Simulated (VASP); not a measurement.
# TlF (Fmmm) in VASP: further runs

One crystal, TlF, is run at these levels: PBEsol; tasks: single point.

Everything below comes from runs of VASP 6.6.1. Logs are shortened: lines on timing, memory, paths and dates and some standing lists are left out, and cuts for length are marked.

**1. The cell of the first run**

It takes space group Fmmm (No. 69, orthorhombic). The conventional cell has a = 5.232 Å, b = 5.550 Å, c = 6.080 Å, α = 90.00°, β = 90.00°, γ = 90.00°. Tl (site symmetry mmm) is surrounded by 4 F at 2.62 to 2.77 Å. F (site symmetry mmm) has 4 Tl at 2.62 to 2.77 Å as nearest neighbours.

**2. Single point, PBEsol (strain +0.0100 x Voigt [1, 1, 0, 0, 0, 0], atoms carried along)**

Input file INCAR:

```
SYSTEM = TlF
ALGO     = Fast           ! electronic algorithm
EDIFF    = 1E-6           ! SCF threshold, eV
ENCUT    = 520            ! plane-wave cutoff, eV
GGA      = PS             ! functional
ISIF     = 2              ! what is computed and relaxed
ISMEAR   = 0              ! smearing method
LASPH    = .True.         ! aspherical terms in the spheres
LCHARG   = .False.        ! write CHGCAR
LREAL    = .False.        ! projectors in reciprocal space
LWAVE    = .False.        ! write WAVECAR
NBANDS   = 17             ! bands
NELM     = 100            ! most SCF steps
PREC     = Accurate       ! precision mode
SIGMA    = 0.05           ! smearing width, eV
```

Input file KPOINTS:

```
k-points
0
Gamma
  8 8 8
  0 0 0
```

Input file POSCAR:

```
TlF
1.0
    0.0000000000      2.7749750000      3.0400000000
    2.6159000000      0.0000000000      3.0400000000
    2.6159000000      2.7749750000      0.0000000000
Tl F
1 1
Direct
    0.0000000000      0.0000000000      0.0000000000
    0.5000000000      0.5000000000      0.5000000000
```

Potentials or basis: VASP PAW PBE potentials, release 64 (Tl_d, F).

Run with:

```sh
$ cat potpaw_PBE.64/Tl_d/POTCAR potpaw_PBE.64/F/POTCAR > POTCAR
$ mpirun -np 1 vasp_std > vasp.out
```

OUTCAR:

```text
SYSTEM = TlF
   EDIFF = 1E-6
   ENCUT = 520
   GGA = PS
   ISIF = 2
   ISMEAR = 0
   LASPH = .True.
   LREAL = .False.
   NELM = 100
   PREC = Accurate

 ion  position               nearest neighbor table
   1  0.000  0.000  0.000-   2 2.62   2 2.62   2 2.77   2 2.77
   2  0.500  0.500  0.500-   1 2.62   1 2.62   1 2.77   1 2.77

  LATTYP: Found a face centered orthorhombic cell.
 ALAT       =     5.2318000000
 B/A-ratio  =     1.0608108108
 C/A-ratio  =     1.1621239344

  Lattice vectors:

 A1 = (   0.0000000000,   2.7749750000,   3.0400000000)
 A2 = (   2.6159000000,   0.0000000000,   3.0400000000)
 A3 = (   2.6159000000,   2.7749750000,   0.0000000000)

Analysis of symmetry for initial positions (statically):
=====================================================================
 Subroutine PRICEL returns:
 Original cell was already a primitive cell.

 Routine SETGRP: Setting up the symmetry group for a
 face centered orthorhombic supercell.

 Subroutine GETGRP returns: Found  8 space group operations
 (whereof  8 operations were pure point group operations)
 out of a pool of  8 trial point group operations.

The static configuration has the point symmetry D_2h.

Analysis of symmetry for dynamics (positions and initial velocities):
=====================================================================
 Subroutine PRICEL returns:
 Original cell was already a primitive cell.

 Routine SETGRP: Setting up the symmetry group for a
 face centered orthorhombic supercell.

 Subroutine GETGRP returns: Found  8 space group operations
 (whereof  8 operations were pure point group operations)
 out of a pool of  8 trial point group operations.

The dynamic configuration has the point symmetry D_2h.

 Subroutine INISYM returns: Found  8 space group operations
 (whereof  8 operations are pure point group operations),
 and found     1 'primitive' translations

----------------------------------------------------------------------------------------

                                     Primitive cell

  volume of cell :      44.1351

  direct lattice vectors                    reciprocal lattice vectors
     0.000000000  2.774975000  3.040000000    -0.191138805  0.180181803  0.164473684
     2.615900000  0.000000000  3.040000000     0.191138805 -0.180181803  0.164473684
     2.615900000  2.774975000  0.000000000     0.191138805  0.180181803 -0.164473684

  length of vectors
     4.116076560  4.010552681  3.813583493     0.309921148  0.309921148  0.309921148

  position of ions in fractional coordinates (direct lattice)
     0.000000000  0.000000000  0.000000000
     0.500000000  0.500000000  0.500000000

  ion indices of the primitive-cell ions
   primitive index   ion index
                 1           1
                 2           2

----------------------------------------------------------------------------------------

 KPOINTS: k-points

Automatic generation of k-mesh.
 Grid dimensions read from file:
 generate k-points for:    8    8    8

 Generating k-lattice:

  Cartesian coordinates                     Fractional coordinates (reciprocal lattice)
    -0.023892351  0.022522725  0.020559211     0.125000000  0.000000000  0.000000000
     0.023892351 -0.022522725  0.020559211     0.000000000  0.125000000  0.000000000
     0.023892351  0.022522725 -0.020559211     0.000000000  0.000000000  0.125000000

  Length of vectors
     0.038740143  0.038740143  0.038740143

  Shift w.r.t. Gamma in fractional coordinates (k-lattice)
     0.000000000  0.000000000  0.000000000

 Subroutine IBZKPT returns following result:
 ===========================================

 Found     95 irreducible k-points:

 Following reciprocal coordinates:
            Coordinates               Weight
  0.000000  0.000000  0.000000      1.000000
  0.125000  0.000000  0.000000      8.000000
  0.250000  0.000000  0.000000      8.000000
  0.375000 -0.000000 -0.000000      8.000000
  0.500000  0.000000  0.000000      4.000000
  0.125000  0.125000  0.000000      2.000000
[... 16 lines left out ...]
  0.250000  0.000000  0.125000      8.000000
  0.375000 -0.000000  0.125000      8.000000
 [... further k-points ...]
   k-points           NKPTS =     95   k-points in BZ     NKDIM =     95   number of bands    NBANDS=     17
   number of dos      NEDOS =    301   number of ions     NIONS =      2
   total plane-waves  NPLWV =  26880
   dimension x,y,z NGX =    32 NGY =   30 NGZ =   28
   dimension x,y,z NGXF=    64 NGYF=   60 NGZF=   56
   ions per type =               1   1
   NGX,Y,Z   is equivalent  to a cutoff of  12.92, 12.44, 12.21 a.u.
   NGXF,Y,Z  is equivalent  to a cutoff of  25.85, 24.87, 24.41 a.u.
 SYSTEM =  TlF
   PREC   = accura    normal or accurate (medium, high low for compatibility)
   ISTART =      0    job   : 0-new  1-cont  2-samecut
   ICHARG =      2    charge: 1-file 2-atom 10-const
   ISPIN  =      1    spin polarized calculation?
   LNONCOLLINEAR =      F non collinear calculations
   LSORBIT =      F    spin-orbit coupling
   LASPH  =      T    aspherical Exc in radial PAW
   ENCUT  =  520.0 eV  38.22 Ry    6.18 a.u.   7.65  7.46  7.09*2*pi/ulx,y,z
   NELM   =    100;   NELMIN=  2; NELMDL= -5     # of ELM steps
   EDIFF  = 0.1E-05   stopping-criterion for ELM
   LREAL  =      F    real-space projection
   EDIFFG = 0.1E-04   stopping-criterion for IOM
   NSW    =      0    number of steps for IOM
   IBRION =     -1    ionic relax: 0-MD 1-quasi-New 2-CG
   NFREE  =      0    steps in history (QN), initial steepest desc. (CG)
   ISIF   =      2    stress and relaxation
   ISYM   =      2    0-nonsym 1-usesym 2-fastsym
   POTIM  = 0.5000    time-step for ionic-motion
   TEBEG  =    0.0;   TEEND  =   0.0 temperature during run
   PSTRESS=    0.0 pullay stress
   NELECT =      20.0000    total number of electrons
   NUPDOWN=      -1.0000    fix difference up-down
   EMIN   =  10.00;   EMAX   =-10.00  energy-range for DOS
   EFERMI =   0.00;   METHOD = LEGACY
   ISMEAR =     0;   SIGMA  =   0.05  broadening in eV -4-tet -1-fermi 0-gaus
   EFERMI_NEDOS =   21; number of points for ismear=-14 and -15
   IALGO  =     68    algorithm
   IMIX   =      4    mixing-type and parameters
     AMIX     =   0.40;   BMIX     =  1.00
     AMIX_MAG =   1.60;   BMIX_MAG =  1.00
  volume/ion in A,a.u.               =      22.07       148.92
  Fermi-wavevector in a.u.,A,eV,Ry     =   1.257449  2.376233 21.513218  1.581177
  Thomas-Fermi vector in A             =   2.391107
   LORBIT       =      0    0 simple, 1 ext, 2 COOP (PROOUT), +10 PAW based schemes
   GGA     = PS    functional components
   LHFCALC =     F    Hartree Fock is set to
   AEXX    =    0.0000 exact exchange contribution
   IVDW    =     0    specifies the selected vdW correction
   LEPSILON=     F    determine dielectric tensor
   LRPA    =     F    only Hartree local field effects (RPA)
 non-spin polarized calculation
 RMM-DIIS sequential band-by-band and
 Gauss-broadening in eV      SIGMA  =   0.05
  energy-cutoff  :      520.00
  volume of cell :       44.14
 maximum number of plane-waves:      1204
   NGX = 15   NGY = 15   NGZ = 15

 number of electron      20.0000006 magnetization

 Free energy of the ion-electron system (eV)
  ---------------------------------------------------
  ext. energy  EPLUGINS =         0.00000000
  ---------------------------------------------------
  free energy    TOTEN  =        -7.77072267 eV

  energy without entropy =       -7.77072267  energy(sigma->0) =       -7.77072267

 E-fermi :   2.4491     XC(G=0):  -9.3933

 val. band max:        2.1653164850   @ k =   0.5000   0.0000   0.0000
 cond. band min:       4.0600017453   @ k =   0.5000   0.0000   0.0000
 fundamental gap:      1.8946852604
 Fermi energy:         2.4490868610

 k-point     1 :       0.0000    0.0000    0.0000
  band No.  band energies     occupation
      1     -18.8395      2.00000
      2      -7.3578      2.00000
      3      -7.3171      2.00000
      4      -7.3146      2.00000
      5      -7.3018      2.00000
      6      -7.1314      2.00000
[... 9 lines left out ...]
     16      15.0742      0.00000
     17      15.2730      0.00000

 k-point     2 :       0.1250    0.0000    0.0000
  band No.  band energies     occupation
      1     -18.8284      2.00000
      2      -7.3488      2.00000
      3      -7.3252      2.00000
      4      -7.3066      2.00000
      5      -7.2924      2.00000
      6      -7.1575      2.00000
[... 9 lines left out ...]
     16      15.6793      0.00000
     17      15.8361      0.00000

 k-point     3 :       0.2500    0.0000    0.0000
  band No.  band energies     occupation
      1     -18.8012      2.00000
      2      -7.3699      2.00000
      3      -7.3489      2.00000
      4      -7.2913      2.00000
      5      -7.2351      2.00000
      6      -7.2082      2.00000
[... 9 lines left out ...]
     16      16.5718      0.00000
     17      16.9900      0.00000

 k-point     4 :       0.3750   -0.0000   -0.0000
  band No.  band energies     occupation
      1     -18.7738      2.00000
      2      -7.4072      2.00000
      3      -7.3741      2.00000
      4      -7.3208      2.00000
      5      -7.2125      2.00000
      6      -7.1674      2.00000
[... 9 lines left out ...]
     16      17.1818      0.00000
     17      17.4835      0.00000
[... 343 lines left out ...]
      1     -18.8256      2.00000
      2      -7.3299      2.00000
      3      -7.3189      2.00000
      4      -7.3157      2.00000
      5      -7.3060      2.00000
      6      -7.1461      2.00000
[... 9 lines left out ...]
     16      16.4163      0.00000
     17      16.7316      0.00000

 k-point    23 :       0.2500    0.0000    0.1250
  band No.  band energies     occupation
      1     -18.8055      2.00000
      2      -7.3509      2.00000
      3      -7.3414      2.00000
      4      -7.2922      2.00000
      5      -7.2550      2.00000
      6      -7.1674      2.00000
[... 9 lines left out ...]
     16      17.2850      0.00000
     17      17.7065      0.00000

 k-point    24 :       0.3750   -0.0000    0.1250
  band No.  band energies     occupation
      1     -18.7798      2.00000
      2      -7.3823      2.00000
      3      -7.3542      2.00000
      4      -7.2915      2.00000
      5      -7.2164      2.00000
      6      -7.1682      2.00000
[... 9 lines left out ...]
     16      17.5869      0.00000
     17      18.0469      0.00000

 [... further k-points ...]

------------------------ aborting loop because EDIFF is reached ----------------------------------------

  FORCE on cell =-STRESS in cart. coord.  units (eV):
  Direction    XX          YY          ZZ          XY          YZ          ZX
  --------------------------------------------------------------------------------------
  -------------------------------------------------------------------------------------
  Total        0.6390742     -0.2237786     -0.7417043      0.0000000      0.0000000      0.0000000
  in kB       23.1994707     -8.1235402    -26.9251158      0.0000000      0.0000000      0.0000000
  external PRESSURE =      -3.9497284 kB  Pullay stress =       0.0000000 kB

 VOLUME and BASIS-vectors are now :
 -----------------------------------------------------------------------------
  energy-cutoff  :      520.00
  volume of cell :       44.14
      direct lattice vectors                 reciprocal lattice vectors
     0.000000000  2.774975000  3.040000000    -0.191138805  0.180181803  0.164473684
     2.615900000  0.000000000  3.040000000     0.191138805 -0.180181803  0.164473684
     2.615900000  2.774975000  0.000000000     0.191138805  0.180181803 -0.164473684

 POSITION                                       TOTAL-FORCE (eV/Angst)
 -----------------------------------------------------------------------------------
      0.00000      0.00000      0.00000         0.000000      0.000000     -0.000000
      2.61590      2.77497      3.04000         0.000000      0.000000      0.000000
 -----------------------------------------------------------------------------------
    total drift:                                0.000000     -0.000000      0.000000

  FREE ENERGIE OF THE ION-ELECTRON SYSTEM (eV)
  ---------------------------------------------------
  free  energy   TOTEN  =        -7.7707226680 eV

  energy  without entropy=       -7.7707226680  energy(sigma->0) =       -7.77072267
```

Wall time 75 s (1 thread of Intel Xeon Platinum 8375C at 2.90GHz (Ice Lake), shared host); peak memory 0.21 GiB.

Results:

| Item | Value |
| --- | --- |
| Free energy | -7.7707 eV |
| Pressure | -0.4 GPa |
| Band gap on the k mesh | 1.89 eV, direct |

Caveat: the PAW data sets were made with another functional, which shifts forces and pressure a little; spin-orbit coupling is left out, which as a rule narrows the gap of such compounds by several tenths of an eV. A k mesh can miss the band edges.

**3. Single point, PBEsol (strain -0.0400 x Voigt [1, 1, 0, 0, 0, 0], atoms carried along)**

Input file INCAR:

```
SYSTEM = TlF
PREC = Accurate ; ENCUT = 520
EDIFF = 1E-7 ; ISMEAR = 0
SIGMA = 0.05 ; LREAL = .FALSE.
LASPH = .TRUE. ; NELM = 100
ALGO = Normal ; ISIF = 2
LWAVE = .FALSE. ; LCHARG = .FALSE.
GGA = PS ; NBANDS = 17
```

Input file KPOINTS:

```
regular mesh
0
G
  8 8 8
  0 0 0
```

Input file POSCAR:

```
TlF
1.0
    0.0000000000      2.6376000000      3.0400000000
    2.4864000000      0.0000000000      3.0400000000
    2.4864000000      2.6376000000      0.0000000000
Tl F
1 1
Direct
    0.0000000000      0.0000000000      0.0000000000
    0.5000000000      0.5000000000      0.5000000000
```

Potentials or basis: VASP PAW PBE potentials, release 64 (Tl_d, F).

Run with:

```sh
$ cat potpaw_PBE.64/Tl_d/POTCAR potpaw_PBE.64/F/POTCAR > POTCAR
$ mpirun -np 1 vasp_std > vasp.out
```

OUTCAR:

```text
SYSTEM = TlF
   PREC = Accurate
   ENCUT = 520
   EDIFF = 1E-7
   ISMEAR = 0
   LREAL = .FALSE.
   LASPH = .TRUE.
   NELM = 100
   ISIF = 2
   GGA = PS

 ion  position               nearest neighbor table
   1  0.000  0.000  0.000-   2 2.49   2 2.49   2 2.64   2 2.64
   2  0.500  0.500  0.500-   1 2.49   1 2.49   1 2.64   1 2.64

  LATTYP: Found a face centered orthorhombic cell.
 ALAT       =     4.9728000000
 B/A-ratio  =     1.0608108108
 C/A-ratio  =     1.2226512227

  Lattice vectors:

 A1 = (   0.0000000000,   2.6376000000,   3.0400000000)
 A2 = (   2.4864000000,   0.0000000000,   3.0400000000)
 A3 = (   2.4864000000,   2.6376000000,   0.0000000000)

Analysis of symmetry for initial positions (statically):
=====================================================================
 Subroutine PRICEL returns:
 Original cell was already a primitive cell.

 Routine SETGRP: Setting up the symmetry group for a
 face centered orthorhombic supercell.

 Subroutine GETGRP returns: Found  8 space group operations
 (whereof  8 operations were pure point group operations)
 out of a pool of  8 trial point group operations.

The static configuration has the point symmetry D_2h.

[... 162 lines left out ...]
 E-fermi :   3.8051     XC(G=0):  -9.9110

 val. band max:        3.4693386867   @ k =   0.5000   0.0000   0.0000
 cond. band min:       4.8858756347   @ k =   0.5000   0.0000   0.0000
 fundamental gap:      1.4165369481
 Fermi energy:         3.8050619808

 k-point     1 :       0.0000    0.0000    0.0000
  band No.  band energies     occupation
      1     -18.4722      2.00000
      2      -6.4644      2.00000
      3      -6.3630      2.00000
      4      -6.3421      2.00000
      5      -6.3392      2.00000
      6      -6.1163      2.00000
[... 457 lines left out ...]
      4      -6.3511      2.00000
      5      -6.2557      2.00000
      6      -6.1710      2.00000
[... 9 lines left out ...]
     16      19.3519      0.00000
     17      19.6447      0.00000

 [... further k-points ...]

------------------------ aborting loop because EDIFF is reached ----------------------------------------

  FORCE on cell =-STRESS in cart. coord.  units (eV):
  Direction    XX          YY          ZZ          XY          YZ          ZX
  --------------------------------------------------------------------------------------
  -------------------------------------------------------------------------------------
  Total        3.0997966      1.4069767     -0.2526672     -0.0000000      0.0000000      0.0000000
  in kB      124.5547416     56.5345534    -10.1525703     -0.0000000      0.0000000      0.0000000
  external PRESSURE =      56.9789082 kB  Pullay stress =       0.0000000 kB

 VOLUME and BASIS-vectors are now :
 -----------------------------------------------------------------------------
  energy-cutoff  :      520.00
  volume of cell :       39.87
      direct lattice vectors                 reciprocal lattice vectors
     0.000000000  2.637600000  3.040000000    -0.201093951  0.189566272  0.164473684
     2.486400000  0.000000000  3.040000000     0.201093951 -0.189566272  0.164473684
     2.486400000  2.637600000  0.000000000     0.201093951  0.189566272 -0.164473684

 POSITION                                       TOTAL-FORCE (eV/Angst)
 -----------------------------------------------------------------------------------
      0.00000      0.00000      0.00000        -0.000000      0.000000      0.000000
      2.48640      2.63760      3.04000         0.000000      0.000000     -0.000000
 -----------------------------------------------------------------------------------
    total drift:                                0.000000      0.000000      0.000000

  FREE ENERGIE OF THE ION-ELECTRON SYSTEM (eV)
  ---------------------------------------------------
  free  energy   TOTEN  =        -7.6475400656 eV

  energy  without entropy=       -7.6475400656  energy(sigma->0) =       -7.64754007
```

Wall time 1.7 min (1 thread of Intel Xeon Platinum 8375C at 2.90GHz (Ice Lake), shared host); peak memory 0.2 GiB.

What came out:

```yaml
Free_energy: -7.6475 eV
Pressure: 5.7 GPa
Band_gap_on_the_k_mesh: 1.42 eV, direct
```

Stress tensor (GPa, compression positive):
```
12.46  0.00  0.00
 0.00  5.65  0.00
 0.00  0.00 -1.02
```

Caveat: the PAW data sets were made with another functional, which shifts forces and pressure a little; spin-orbit coupling is left out, which as a rule narrows the gap of such compounds by several tenths of an eV.

(Continued in part 2 of 2.)
